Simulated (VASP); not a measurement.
# Shielding tensors and field gradients of CaCl2, part 3 of 3

What are the shielding tensors of CaCl2? The cell is of the rutile type, one of the forms listed for this formula, which need not be the common one. The start is a computed cell from the Materials Project.

VASP 6.6.1, plane waves and PAW; the level of theory is named at each step.

So far. Step 2 (Ground state): The cell has a gap of 5.06 eV on this mesh and a pressure of -2.7 GPa, which holds the misfit of the given cell and coordinates with this functional, and any error of cutoff, mesh and data sets. Forces of up to 0.074 eV/Å remain in these settings, with PBE data sets under LDA.

### 3. Shielding tensors (continued)

Level of this step: chemical shifts by linear response (GIPAW), LDA; plane waves and PAW (Ca_sv, Cl) (VASP).

From OUTCAR (step 3):

```text
 Found     24 irreducible k-points:

   k-points           NKPTS =     24   k-points in BZ     NKDIM =     24   number of bands    NBANDS=     30

   ENCUT  =  380.0 eV  27.93 Ry    5.28 a.u.  10.18 10.18  6.65*2*pi/ulx,y,z

   NELECT =      48.0000    total number of electrons

  Total       -2.7742936     -2.7742936     -3.2838655      0.0000000      0.0000000      0.0000000
  in kB      -25.8920801    -25.8920801    -30.6478411      0.0000000      0.0000000      0.0000000
  external PRESSURE =     -27.4773338 kB  Pullay stress =       0.0000000 kB

  energy-cutoff  :      380.00
  volume of cell :      171.67
      direct lattice vectors                 reciprocal lattice vectors
     6.405238450  0.000000000  0.000000000     0.156122213  0.000000000  0.000000000
     0.000000000  6.405238450  0.000000000     0.000000000  0.156122213  0.000000000
     0.000000000  0.000000000  4.184325450     0.000000000  0.000000000  0.238987147

 POSITION                                       TOTAL-FORCE (eV/Angst)
 -----------------------------------------------------------------------------------
      0.00000      0.00000      0.00000        -0.000000     -0.000000      0.000000
      3.20262      3.20262      2.09216        -0.000000     -0.000000      0.000000
      1.26053      5.14471      2.09216        -0.053218      0.053218     -0.000000
      1.94209      1.94209      0.00000         0.053218      0.053218     -0.000000
      5.14471      1.26053      2.09216         0.053218     -0.053218      0.000000
      4.46315      4.46315      0.00000        -0.053218     -0.053218      0.000000
 -----------------------------------------------------------------------------------
    total drift:                               -0.000000      0.000000     -0.000000

 Electric field gradients after diagonalization (V/A^2)
 (convention: |V_zz| > |V_xx| > |V_yy|)
----------------------------------------------------------------------
 ion       V_xx      V_yy      V_zz     asymmetry (V_yy - V_xx)/ V_zz
----------------------------------------------------------------------
   1       7.270     0.420    -7.690       0.891
   2       7.270     0.420    -7.690       0.891
   3      37.196    14.353   -51.549       0.443
   4      37.196    14.353   -51.549       0.443
   5      37.196    14.353   -51.549       0.443
   6      37.196    14.353   -51.549       0.443
----------------------------------------------------------------------

  ORBITAL MAGNETIC SUSCEPTIBILITY, excluding core contribution
 -------------------------------------------------------------
  Approximate magnetic susceptibility, pGv (10^-6 cm^3/mole)
     1       -104.988034          0.000000          0.000000
     2          0.000000       -104.988034          0.000000
     3          0.000000          0.000000       -104.033188
 -------------------------------------------------------------
  Approximate magnetic susceptibility, vGv (10^-6 cm^3/mole)
     1        -88.096933          0.000000          0.000000
     2          0.000000        -88.096933          0.000000
     3          0.000000          0.000000        -87.355134

  CSA tensor (J. Mason, Solid State Nucl. Magn. Reson. 2, 285 (1993))
  for chemical shielding  (including the isotropic core contribution)

  BDIR labels direction of applied magnetic field (i.e. B0)
  For BDIR==1, B0 along x-axis, etc.
  Induced field listed along cartesian directions for each BDIR
 ------------------------------------------------------------------------------------------
                 EXCLUDING G=0 CONTRIBUTION              INCLUDING G=0 CONTRIBUTION
 ------------------------------------------------------------------------------------------
  ion  BDIR            X           Y           Z                X           Y           Z
          (   iso_shield        span        skew ) (   iso_shield        span        skew )
 ------------------------------------------------------------------------------------------
    1     1     982.1879     19.6707      0.0000         991.2861     19.6707      0.0000
          2      19.6707    982.1879      0.0000          19.6707    991.2861      0.0000
          3       0.0000      0.0000   1003.0392           0.0000      0.0000   1012.0599
          (     989.1383     40.5219     -0.9417 ) (     998.2107     40.4446     -0.9454 )

    2     1     982.1879    -19.6707      0.0000         991.2861    -19.6707      0.0000
          2     -19.6707    982.1879      0.0000         -19.6707    991.2861      0.0000
          3       0.0000      0.0000   1003.0392           0.0000      0.0000   1012.0599
          (     989.1383     40.5219     -0.9417 ) (     998.2107     40.4446     -0.9454 )

    3     1     700.2619   -104.4726      0.0000         709.3601   -104.4726      0.0000
          2    -104.4726    700.2619      0.0000        -104.4726    709.3601      0.0000
          3      -0.0000      0.0000    696.7486          -0.0000      0.0000    705.7694
          (     699.0908    208.9453      0.0336 ) (     708.1632    208.9453      0.0344 )

    4     1     700.2619    104.4726      0.0000         709.3601    104.4726      0.0000
          2     104.4726    700.2619     -0.0000         104.4726    709.3601     -0.0000
          3      -0.0000      0.0000    696.7486          -0.0000      0.0000    705.7694
          (     699.0908    208.9453      0.0336 ) (     708.1632    208.9453      0.0344 )

    5     1     700.2619   -104.4726      0.0000         709.3601   -104.4726      0.0000
          2    -104.4726    700.2619      0.0000        -104.4726    709.3601      0.0000
          3      -0.0000      0.0000    696.7486          -0.0000      0.0000    705.7694
          (     699.0908    208.9453      0.0336 ) (     708.1632    208.9453      0.0344 )

    6     1     700.2619    104.4726      0.0000         709.3601    104.4726      0.0000
          2     104.4726    700.2619     -0.0000         104.4726    709.3601     -0.0000
          3      -0.0000      0.0000    696.7486          -0.0000      0.0000    705.7694
          (     699.0908    208.9453      0.0336 ) (     708.1632    208.9453      0.0344 )
 ------------------------------------------------------------------------------------------

[... 5 parts as in an earlier step ...]

[... 2 further parts left out ...]
```

The atoms bear forces, and field gradients depend strongly on their positions.

Numbers from this step:

* free energy (TOTEN): -27.91 eV
* Fermi energy: -0.6839 eV
* pressure: -2.748 GPa
* gap on the k-mesh: 5.063 eV
* least direct gap on the k-mesh: 5.063 eV

Valence and core; the G = 0 term is that of a spherical sample. NMR shielding, by row:

| atom | isotropic shielding (ppm) | span (ppm) | skew | isotropic shielding without the G = 0 term (ppm) |
| --- | --- | --- | --- | --- |
| Ca1 | 998.2 | 40.44 | -0.9454 | 989.1 |
| Ca2 | 998.2 | 40.44 | -0.9454 | 989.1 |
| Cl3 | 708.2 | 208.9 | 0.0344 | 699.1 |
| Cl4 | 708.2 | 208.9 | 0.0344 | 699.1 |
| Cl5 | 708.2 | 208.9 | 0.0344 | 699.1 |
| Cl6 | 708.2 | 208.9 | 0.0344 | 699.1 |

Ordered as |Vzz| ≥ |Vxx| ≥ |Vyy|, the program's way. Electric field gradients, by row:

| atom | Vxx (V/Å²) | Vyy (V/Å²) | Vzz (V/Å²) | asymmetry |
| --- | --- | --- | --- | --- |
| Ca1 | 7.27 | 0.42 | -7.69 | 0.891 |
| Ca2 | 7.27 | 0.42 | -7.69 | 0.891 |
| Cl3 | 37.2 | 14.35 | -51.55 | 0.443 |
| Cl4 | 37.2 | 14.35 | -51.55 | 0.443 |
| Cl5 | 37.2 | 14.35 | -51.55 | 0.443 |
| Cl6 | 37.2 | 14.35 | -51.55 | 0.443 |

### 4. Outcome

```json
{
  "Ca, isotropic shielding": "998.2 ppm",
  "Cl, isotropic shielding": "708.2 ppm"
}
```

What this shows: At LDA the isotropic shieldings are Ca 998.2 ppm; Cl 708.2 ppm. The widest tensor is that of Cl3, with a span (largest less smallest principal value) of 209 ppm. The largest field gradient is Vzz = -51.5 V/Å² at Cl3. Shifts were not obtained, since a shift is the shielding of a reference compound, computed alike, less these values. The G = 0 term is the part set by the sample's shape, taken here for a sphere. Semilocal functionals put the empty Ca 3d states too low, a known bias of shieldings near Ca. No finer mesh was run, so convergence in it isn't shown. VASP's guide advises NLSPLINE for shieldings, which this input doesn't set; the effect wasn't tested. The cell is of the rutile type, one of the forms listed for this formula, which need not be the common one. The atoms weren't relaxed and carry forces of up to 0.075 eV/Å at LDA in the first shielding run, so the numbers belong to the given coordinates, and a relaxation would change them.

Wall times of the underlying runs (VASP, LDA, CaCl2, 6 atoms), all on 2 MPI ranks of AMD EPYC 7R43 (Zen 3), shared host:

| run | k-mesh | cutoff | wall time |
| --- | --- | --- | --- |
| SCF | 3×3×5 | 400 eV | 25 s |
| NMR shieldings and field gradients | 4×4×6 | 380 eV | 24 min |

[Lines on the potential files, build, host, timing and source positions are cut from VASP's logs without a mark.]

[Logs are printed without paths, hosts, clocks, repeated set-up lines and the standing remarks that a program may print on its own settings, such as how far it seeks lower states.]

[Hosts, paths, dates, database ids (printed as entryN), source tags and the programs' standing remarks are cut or masked in the printed files.]
